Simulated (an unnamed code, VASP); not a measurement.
**LaFePO in two plane-wave programs**

One calculation is typed for both programs; each brings its own data sets and cutoff. How far apart do they land? The cell is taken from a series of VASP runs on this material, whose earlier steps may have relaxed, scaled or displaced it; both programs get it as it stands.

Calculated with the unnamed code; plane waves, with VASP 6.6.1 beside it; relaxation of cell and atoms at LDA, DFT+U.

**1. The structure**

Symmetry: P4/nmm, No. 129, tetragonal system. The conventional cell has a = 3.904 Å, b = 3.904 Å, c = 8.777 Å, α = 90.00°, β = 90.00°, γ = 90.00°. Nearest to La lie 4 O at 2.32 Å. Nearest to Fe lie 4 P at 2.39 Å. Nearest to P lie 4 Fe at 2.39 Å. O has 4 La at 2.32 Å nearest. Farther neighbours and most contacts between anions are not listed.

As a file:

```xyz
8
Lattice="3.9038 0.0000 0.0000 0.0000 3.9038 0.0000 0.0000 0.0000 8.7771" Properties=species:S:1:pos:R:3 pbc="T T T"
La    1.9519    0.0000    1.2547
La    0.0000    1.9519    7.5224
Fe    0.0000    0.0000    4.3886
Fe    1.9519    1.9519    4.3886
P     1.9519    0.0000    5.7702
P     0.0000    1.9519    3.0070
O     0.0000    0.0000    0.0000
O     1.9519    1.9519    0.0000
```

**2. VASP: relaxation of cell and atoms, LDA, DFT+U**

The relaxed volume is the usual yardstick between codes: its relative difference is about their pressure difference at one cell divided by the bulk modulus.

Lines of VASP's logs that name or quote its potential files are left out.

Contents of INCAR:

```
SYSTEM = LaFePO
PREC = Accurate
ENCUT = 520
EDIFF = 1E-06
NELM = 150
ISMEAR = 0
SIGMA = 0.05
LREAL = .FALSE.
ALGO = Normal
GGA = CA
NBANDS = 46
ISPIN = 2
MAGMOM = 0 0 3 3 0 0 0 0
LDAU = .TRUE.
LDAUTYPE = 2
LDAUL = -1 2 -1 -1
LDAUU = 0 4 0 0
LDAUJ = 0 0 0 0
LDAUPRINT = 1
LASPH = .TRUE.
LMAXMIX = 6
AMIX = 0.2
BMIX = 1E-04
AMIX_MAG = 0.8
BMIX_MAG = 1E-04
LORBIT = 11
LWAVE = .FALSE.
LCHARG = .FALSE.
KPAR = 4
IBRION = 2
NSW = 60
ISIF = 3
EDIFFG = -0.01
```

Contents of POSCAR:

```
LaFePO
1.0
    3.9038138646      0.0000000000      0.0000000000
    0.0000000000      3.9038138646      0.0000000000
    0.0000000000      0.0000000000      8.7771153386
La Fe P O
2 2 2 2
Direct
    0.5000000000      0.0000000000      0.1429542190
    0.0000000000      0.5000000000      0.8570457810
    0.0000000000      0.0000000000      0.5000000000
    0.5000000000      0.5000000000      0.5000000000
    0.5000000000      0.0000000000      0.6574091760
    0.0000000000      0.5000000000      0.3425908240
    0.0000000000      0.0000000000      0.0000000000
    0.5000000000      0.5000000000      0.0000000000
```

Contents of KPOINTS:

```
Automatic mesh
0
Gamma
6 6 3
0 0 0
```

PAW data sets: La, Fe, P and O (LDA family, release 64).

The run is started by

```sh
mpirun -np 4 vasp_std
```

Numbers of over 12 decimals in the logs are rounded to 6 here.

Output:

```text
[banner, memory and clock lines left out]
running    4 mpi-ranks, on    1 nodes
 distrk:  each k-point on    1 cores,    4 groups
 distr:  one band on    1 cores,    1 groups

 POSCAR found type information on POSCAR LaFeP O
 POSCAR found :  4 types and       8 ions
 LDA part: xc-table for (Slater(with rela. corr.)+CA(PZ))
 , standard interpolation
 POSCAR, INCAR and KPOINTS ok, starting setup
 FFT: planning ... GRIDC
 FFT: planning ... GRID_SOFT
 FFT: planning ... GRID
 WAVECAR not read
 entering main loop
       N       E                     dE             d eps       ncg     rms          rms(c)
DAV:   1     0.635855551605E+03    0.63586E+03   -0.21971E+04  3772   0.188E+03
DAV:   2     0.114874374991E+03   -0.52098E+03   -0.46600E+03  4072   0.367E+02
DAV:   3    -0.474116719548E+02   -0.16229E+03   -0.15104E+03  5084   0.198E+02
DAV:   4    -0.708170221239E+02   -0.23405E+02   -0.22302E+02  6462   0.788E+01
DAV:   5    -0.726327020910E+02   -0.18157E+01   -0.17502E+01  6326   0.231E+01    0.285E+01
DAV:   6    -0.734822693926E+02   -0.84957E+00   -0.19186E+02  6540   0.949E+01    0.459E+01
DAV:   7    -0.614327974055E+02    0.12049E+02   -0.88062E+01  6402   0.794E+01    0.146E+01
DAV:   8    -0.625179020529E+02   -0.10851E+01   -0.16075E+01  6472   0.207E+01    0.112E+01
DAV:   9    -0.617554746479E+02    0.76243E+00   -0.92206E+00  6500   0.271E+01    0.662E+00
DAV:  10    -0.618236832097E+02   -0.68209E-01   -0.20190E+00  6388   0.813E+00    0.616E+00
DAV:  11    -0.616931722271E+02    0.13051E+00   -0.15381E+00  6504   0.776E+00    0.279E+00
DAV:  12    -0.617178984719E+02   -0.24726E-01   -0.11655E-01  6280   0.221E+00    0.193E+00
DAV:  13    -0.617113545233E+02    0.65439E-02   -0.75850E-02  6160   0.344E+00    0.584E-01
DAV:  14    -0.617123921969E+02   -0.10377E-02   -0.43720E-02  6728   0.127E+00    0.419E-01
[...]
DAV:  35    -0.617166554007E+02   -0.18090E-03   -0.30400E-04  5320   0.785E-02    0.753E-02
DAV:  36    -0.617166140893E+02    0.41311E-04   -0.22286E-05  4352   0.325E-02    0.743E-02
DAV:  37    -0.617166604569E+02   -0.46368E-04   -0.10104E-05  3880   0.193E-02    0.750E-02
DAV:  38    -0.617166570175E+02    0.34394E-05   -0.10243E-06  3144   0.685E-03    0.748E-02
DAV:  39    -0.617168777658E+02   -0.22075E-03   -0.19240E-04  5472   0.653E-02    0.785E-02
DAV:  40    -0.617173986664E+02   -0.52090E-03   -0.11005E-03  5560   0.153E-01    0.852E-02
DAV:  41    -0.617174097502E+02   -0.11084E-04   -0.70958E-05  4720   0.464E-02    0.846E-02
DAV:  42    -0.617174095532E+02    0.19706E-06   -0.37300E-06  4314   0.162E-02
   1 F= -.61717410E+02 E0= -.61713034E+02  d E =-.617174E+02  mag=     7.0970
[...]
2 F= -.61719146E+02 E0= -.61715827E+02  d E =-.173679E-02  mag=     7.0643
[...]
3 F= -.61719150E+02 E0= -.61715838E+02  d E =-.174000E-02  mag=     7.0642
[...]
4 F= -.61719199E+02 E0= -.61715889E+02  d E =-.178964E-02  mag=     7.0629
 curvature:  -0.30 expect dE=-0.424E-04 dE for cont linesearch -0.135E-04
 ZBRENT: bisectioning
 opt :   0.3041  next Energy=   -61.719226 (dE=-0.182E-02)
 bond charge predicted
       N       E                     dE             d eps       ncg     rms          rms(c)
DAV:   1    -0.617192728318E+02   -0.73477E-04   -0.21575E-03  5990   0.451E-01    0.622E-02
DAV:   2    -0.617192408642E+02    0.31968E-04   -0.25412E-04  5964   0.185E-01    0.400E-02
DAV:   3    -0.617192306532E+02    0.10211E-04   -0.42250E-05  7040   0.738E-02    0.230E-02
DAV:   4    -0.617192211793E+02    0.94738E-05   -0.32030E-05  6840   0.327E-02    0.108E-02
DAV:   5    -0.617192193767E+02    0.18027E-05   -0.51115E-06  5218   0.206E-02    0.566E-03
DAV:   6    -0.617192194109E+02   -0.34267E-07   -0.53134E-06  5512   0.167E-02
   5 F= -.61719219E+02 E0= -.61715916E+02  d E =-.180986E-02  mag=     7.0618
 curvature:  -0.59 expect dE=-0.352E-04 dE for cont linesearch -0.593E-05
 trial: gam= 0.00000 g(F)=  0.495E-05 g(S)=  0.543E-04 ort =-0.534E-04 (trialstep = 0.861E+00)
 search vector abs. value=  0.592E-04
 reached required accuracy - stopping structural energy minimisation
```

Parts of OUTCAR (step 2):

```text
ion  position               nearest neighbor table
   1  0.500  0.000  0.143-   7 2.32   8 2.32   8 2.32   7 2.32   6 3.27   6 3.27   6 3.27   6 3.27

  LATTYP: Found a simple tetragonal cell.
 ALAT       =     3.9038138646
 C/A-ratio  =     2.2483437077

 Subroutine GETGRP returns: Found 16 space group operations
 (whereof  8 operations were pure point group operations)

The static configuration has the point symmetry D_2d.
 The point group associated with its full space group is D_4h.

 Found     20 irreducible k-points:

   k-points           NKPTS =     20   k-points in BZ     NKDIM =     20   number of bands    NBANDS=     46

   dimension x,y,z NGX =    30 NGY =   30 NGZ =   70
   dimension x,y,z NGXF=    60 NGYF=   60 NGZF=  140

   ENCUT  =  520.0 eV  38.22 Ry    6.18 a.u.   7.26  7.26 16.32*2*pi/ulx,y,z

   NELECT =      60.0000    total number of electrons

 k-points in reciprocal lattice and weights: Automatic mesh
   0.00000000  0.00000000  0.00000000       0.009
   0.16666667  0.00000000  0.00000000       0.037
   0.33333333  0.00000000  0.00000000       0.037
   0.50000000  0.00000000  0.00000000       0.019
   0.16666667  0.16666667  0.00000000       0.037
   0.33333333  0.16666667  0.00000000       0.074
   0.50000000  0.16666667  0.00000000       0.037
   0.33333333  0.33333333  0.00000000       0.037
   0.50000000  0.33333333  0.00000000       0.037
[...]
0.50000000  0.33333333  0.33333333       0.074
   0.50000000  0.50000000  0.33333333       0.019

atom =   3  type =  2  l = 2

 onsite density matrix

spin component  1

  0.9488 -0.0000  0.0000 -0.0000  0.0000
 -0.0000  0.9356 -0.0000  0.0000  0.0000
  0.0000 -0.0000  0.9511  0.0000 -0.0000
 -0.0000  0.0000  0.0000  0.9356  0.0000
  0.0000  0.0000 -0.0000  0.0000  0.9429

spin component  2

  0.6402  0.0000  0.0000 -0.0000 -0.0000
  0.0000  0.2729  0.0000  0.0000  0.0000
  0.0000  0.0000  0.1540 -0.0000  0.0000
 -0.0000  0.0000 -0.0000  0.2729  0.0000
 -0.0000  0.0000  0.0000  0.0000  0.1375

 occupancies and eigenvectors

  o =  0.1375  v =  0.0000  0.0000  0.0000  0.0000  0.0000  0.0000  0.0000 -0.0000 -0.0000  1.0000      0.0000  0.0000  0.0000  0.0000  0.0000  0.0000  0.0000  0.0000  0.0000  0.0000
  o =  0.1540  v =  0.0000  0.0000  0.0000  0.0000  0.0000  0.0000 -0.0000  1.0000  0.0000  0.0000      0.0000  0.0000  0.0000  0.0000  0.0000  0.0000  0.0000  0.0000  0.0000  0.0000
  o =  0.2729  v =  0.0000  0.0000  0.0000  0.0000  0.0000  0.0000  0.9985  0.0000 -0.0552 -0.0000      0.0000  0.0000  0.0000  0.0000  0.0000  0.0000  0.0000  0.0000  0.0000  0.0000
  o =  0.2729  v =  0.0000  0.0000  0.0000  0.0000  0.0000  0.0000 -0.0552  0.0000 -0.9985 -0.0000      0.0000  0.0000  0.0000  0.0000  0.0000  0.0000  0.0000  0.0000  0.0000  0.0000
  o =  0.6402  v =  0.0000  0.0000  0.0000  0.0000  0.0000  1.0000  0.0000  0.0000  0.0000  0.0000      0.0000  0.0000  0.0000  0.0000  0.0000  0.0000  0.0000  0.0000  0.0000  0.0000
  o =  0.9356  v =  0.0000 -0.0247  0.0000 -0.9997 -0.0000  0.0000  0.0000  0.0000  0.0000  0.0000      0.0000  0.0000  0.0000  0.0000  0.0000  0.0000  0.0000  0.0000  0.0000  0.0000
  o =  0.9356  v =  0.0000 -0.9997  0.0000  0.0247 -0.0000  0.0000  0.0000  0.0000  0.0000  0.0000      0.0000  0.0000  0.0000  0.0000  0.0000  0.0000  0.0000  0.0000  0.0000  0.0000
  o =  0.9429  v =  0.0000  0.0000 -0.0000  0.0000 -1.0000  0.0000  0.0000  0.0000  0.0000  0.0000      0.0000  0.0000  0.0000  0.0000  0.0000  0.0000  0.0000  0.0000  0.0000  0.0000
  o =  0.9488  v =  1.0000  0.0000  0.0000  0.0000  0.0000  0.0000  0.0000  0.0000  0.0000  0.0000      0.0000  0.0000  0.0000  0.0000  0.0000  0.0000  0.0000  0.0000  0.0000  0.0000
  o =  0.9511  v =  0.0000 -0.0000 -1.0000 -0.0000  0.0000  0.0000  0.0000  0.0000  0.0000  0.0000      0.0000  0.0000  0.0000  0.0000  0.0000  0.0000  0.0000  0.0000  0.0000  0.0000

atom =   4  type =  2  l = 2

 onsite density matrix

spin component  1

  0.9488 -0.0000 -0.0000 -0.0000 -0.0000
 -0.0000  0.9356 -0.0000 -0.0000 -0.0000
 -0.0000 -0.0000  0.9511  0.0000 -0.0000
 -0.0000 -0.0000  0.0000  0.9356  0.0000
 -0.0000 -0.0000 -0.0000  0.0000  0.9429

spin component  2

  0.6402  0.0000 -0.0000 -0.0000  0.0000
  0.0000  0.2729  0.0000 -0.0000  0.0000
 -0.0000  0.0000  0.1540 -0.0000  0.0000
 -0.0000 -0.0000 -0.0000  0.2729  0.0000
  0.0000  0.0000  0.0000  0.0000  0.1375

 occupancies and eigenvectors

[...]
o =  0.6402  v =  0.0000  0.0000  0.0000  0.0000  0.0000  1.0000  0.0000  0.0000  0.0000  0.0000      0.0000  0.0000  0.0000  0.0000  0.0000  0.0000  0.0000  0.0000  0.0000  0.0000
  o =  0.9356  v =  0.0000 -0.9737  0.0000 -0.2277 -0.0000  0.0000  0.0000  0.0000  0.0000  0.0000      0.0000  0.0000  0.0000  0.0000  0.0000  0.0000  0.0000  0.0000  0.0000  0.0000
  o =  0.9356  v =  0.0000  0.2277 -0.0000 -0.9737  0.0000  0.0000  0.0000  0.0000  0.0000  0.0000      0.0000  0.0000  0.0000  0.0000  0.0000  0.0000  0.0000  0.0000  0.0000  0.0000
  o =  0.9429  v =  0.0000  0.0000 -0.0000 -0.0000 -1.0000  0.0000  0.0000  0.0000  0.0000  0.0000      0.0000  0.0000  0.0000  0.0000  0.0000  0.0000  0.0000  0.0000  0.0000  0.0000
  o =  0.9488  v =  1.0000  0.0000  0.0000  0.0000  0.0000  0.0000  0.0000  0.0000  0.0000  0.0000      0.0000  0.0000  0.0000  0.0000  0.0000  0.0000  0.0000  0.0000  0.0000  0.0000
  o =  0.9511  v =  0.0000  0.0000  1.0000 -0.0000 -0.0000  0.0000  0.0000  0.0000  0.0000  0.0000      0.0000  0.0000  0.0000  0.0000  0.0000  0.0000  0.0000  0.0000  0.0000  0.0000

 average (electrostatic) potential at core
       1 -95.2093       2 -95.2093       3 -43.2229       4 -43.2229       5 -81.7209
       6 -81.7209       7 -68.5873       8 -68.5873

 E-fermi :   7.2557

 spin component 1
 k-point     1 :       0.0000    0.0000    0.0000
  band No.  band energies     occupation
    ...
     27       4.3002      1.00000
     28       4.5733      1.00000
     29       4.5733      1.00000
     30       5.6021      1.00000
     31       5.6021      1.00000
     32       7.4535      0.00000
     33       8.0969      0.00000
     34       8.0969      0.00000
     35       8.9032      0.00000
     36       9.5105      0.00000
    ...

 k-point     2 :       0.1667    0.0000    0.0000
  band No.  band energies     occupation
    ...
     28       4.3504      1.00000
     29       4.5761      1.00000
     30       4.9670      1.00000
     31       5.9580      1.00000
     32       7.0688      1.00000
     33       7.3223      0.02969
     34       7.9817      0.00000
     35       9.2985      0.00000
     36       9.9075      0.00000
     37      10.1793      0.00000
    ...

 k-point     3 :       0.3333    0.0000    0.0000
  band No.  band energies     occupation
    ...
     29       4.0127      1.00000
     30       4.7824      1.00000
     31       6.4759      1.00000
     32       6.5441      1.00000
     33       6.8915      1.00000
     34       7.6256      0.00000
     35       9.6284      0.00000
     36      10.0530      0.00000
     37      10.2606      0.00000
     38      10.3340      0.00000
    ...

 k-point     4 :       0.5000    0.0000    0.0000
  band No.  band energies     occupation
    ...
     30       4.4332      1.00000
     31       6.6112      1.00000
     32       6.6112      1.00000
     33       7.1077      0.99999
     34       7.1077      0.99999
     35       9.8892      0.00000
     36       9.8892      0.00000
     37      10.1034      0.00000
     38      10.1034      0.00000
     39      10.6455      0.00000
    ...

 k-point     5 :       0.1667    0.1667    0.0000
  band No.  band energies     occupation
    ...
     30       4.8101      1.00000
     31       5.3412      1.00000
     32       6.8813      1.00000
     33       7.1080      0.99999
     34       7.2393      0.67773
     35       9.8653      0.00000
     36      10.0078      0.00000
     37      10.3994      0.00000
     38      10.4612      0.00000
     39      10.5692      0.00000
    ...

 k-point     6 :       0.3333    0.1667    0.0000
  band No.  band energies     occupation
    ...
     30       4.9177      1.00000
     31       5.8283      1.00000
     32       6.2452      1.00000
     33       6.6745      1.00000
     34       6.9239      1.00000
     35       9.8308      0.00000
     36      10.1834      0.00000
     37      10.3861      0.00000
     38      10.4727      0.00000
     39      10.5240      0.00000
    ...

  Total       -0.0491389     -0.0491389     -0.0645778      0.0000000      0.0000000      0.0000000
  in kB       -0.5883719     -0.5883719     -0.7732308      0.0000000      0.0000000      0.0000000
  external PRESSURE =      -0.6499915 kB  Pullay stress =       0.0000000 kB

  energy-cutoff  :      520.00
  volume of cell :      133.81
      direct lattice vectors                 reciprocal lattice vectors
     3.903862716  0.000000000  0.000000000     0.256156549  0.000000000  0.000000000
     0.000000000  3.903862716  0.000000000     0.000000000  0.256156549  0.000000000
     0.000000000  0.000000000  8.780019496     0.000000000 -0.000000000  0.113894963

 POSITION                                       TOTAL-FORCE (eV/Angst)
 -----------------------------------------------------------------------------------
      1.95193      0.00000      1.25525        -0.000000     -0.000000      0.001134
      0.00000      1.95193      7.52477         0.000000      0.000000     -0.001134
      0.00000      0.00000      4.39001        -0.000000     -0.000000      0.000000
      1.95193      1.95193      4.39001         0.000000      0.000000      0.000000
      1.95193      0.00000      5.77163         0.000000     -0.000000     -0.007075
      0.00000      1.95193      3.00839        -0.000000     -0.000000      0.007075
      0.00000      0.00000      0.00000        -0.000000     -0.000000      0.000000
      1.95193      1.95193      8.78002         0.000000     -0.000000      0.000000
 -----------------------------------------------------------------------------------
    total drift:                                0.000000      0.000000      0.000000

  FREE ENERGIE OF THE ION-ELECTRON SYSTEM (eV)
  ---------------------------------------------------
  free  energy   TOTEN  =       -61.7192194109 eV

  energy  without entropy=      -61.7126124167  energy(sigma->0) =      -61.71591591

 reached required accuracy - stopping structural energy minimisation

 total charge
# of ion       s       p       d       f       tot
--------------------------------------------------
    1        2.041   5.670   0.732   0.276   8.720
    2        2.041   5.670   0.732   0.276   8.720
    3        0.410   0.496   6.167   0.000   7.073
    4        0.410   0.496   6.167   0.000   7.073
    5        1.028   1.516   0.000   0.000   2.543
    6        1.028   1.516   0.000   0.000   2.543
    7        1.564   3.471   0.000   0.000   5.035
    8        1.564   3.471   0.000   0.000   5.035
--------------------------------------------------
tot         10.085  22.307  13.798   0.552  46.742

 magnetization (x)
# of ion       s       p       d       f       tot
--------------------------------------------------
    1        0.001   0.000   0.009   0.015   0.025
    2        0.001   0.000   0.009   0.015   0.025
    3        0.026   0.049   3.234   0.000   3.308
    4        0.026   0.049   3.234   0.000   3.308
    5        0.007   0.043   0.000   0.000   0.049
    6        0.007   0.043   0.000   0.000   0.049
    7        0.001   0.008   0.000   0.000   0.009
    8        0.001   0.008   0.000   0.000   0.009
--------------------------------------------------
tot          0.068   0.200   6.486   0.030   6.784

[... 6 further parts left out ...]
```

The magnetic state follows from one typed start and may not be the lowest. The k-mesh is coarse for a metal. The run keeps the 16 symmetry operations of its start, so it cannot find a distortion of lower symmetry.

(Continued in part 2 of 2.)

[Lines on the potential files, build, host, timing and source positions are cut from VASP's logs without a mark.]

[Logs are printed without paths, hosts, clocks, repeated set-up lines and the standing remarks that a program may print on its own settings, such as how far it seeks lower states.]

[Hosts, paths, dates, database ids (printed as entryN), source tags and the programs' standing remarks are cut or masked in the printed files.]
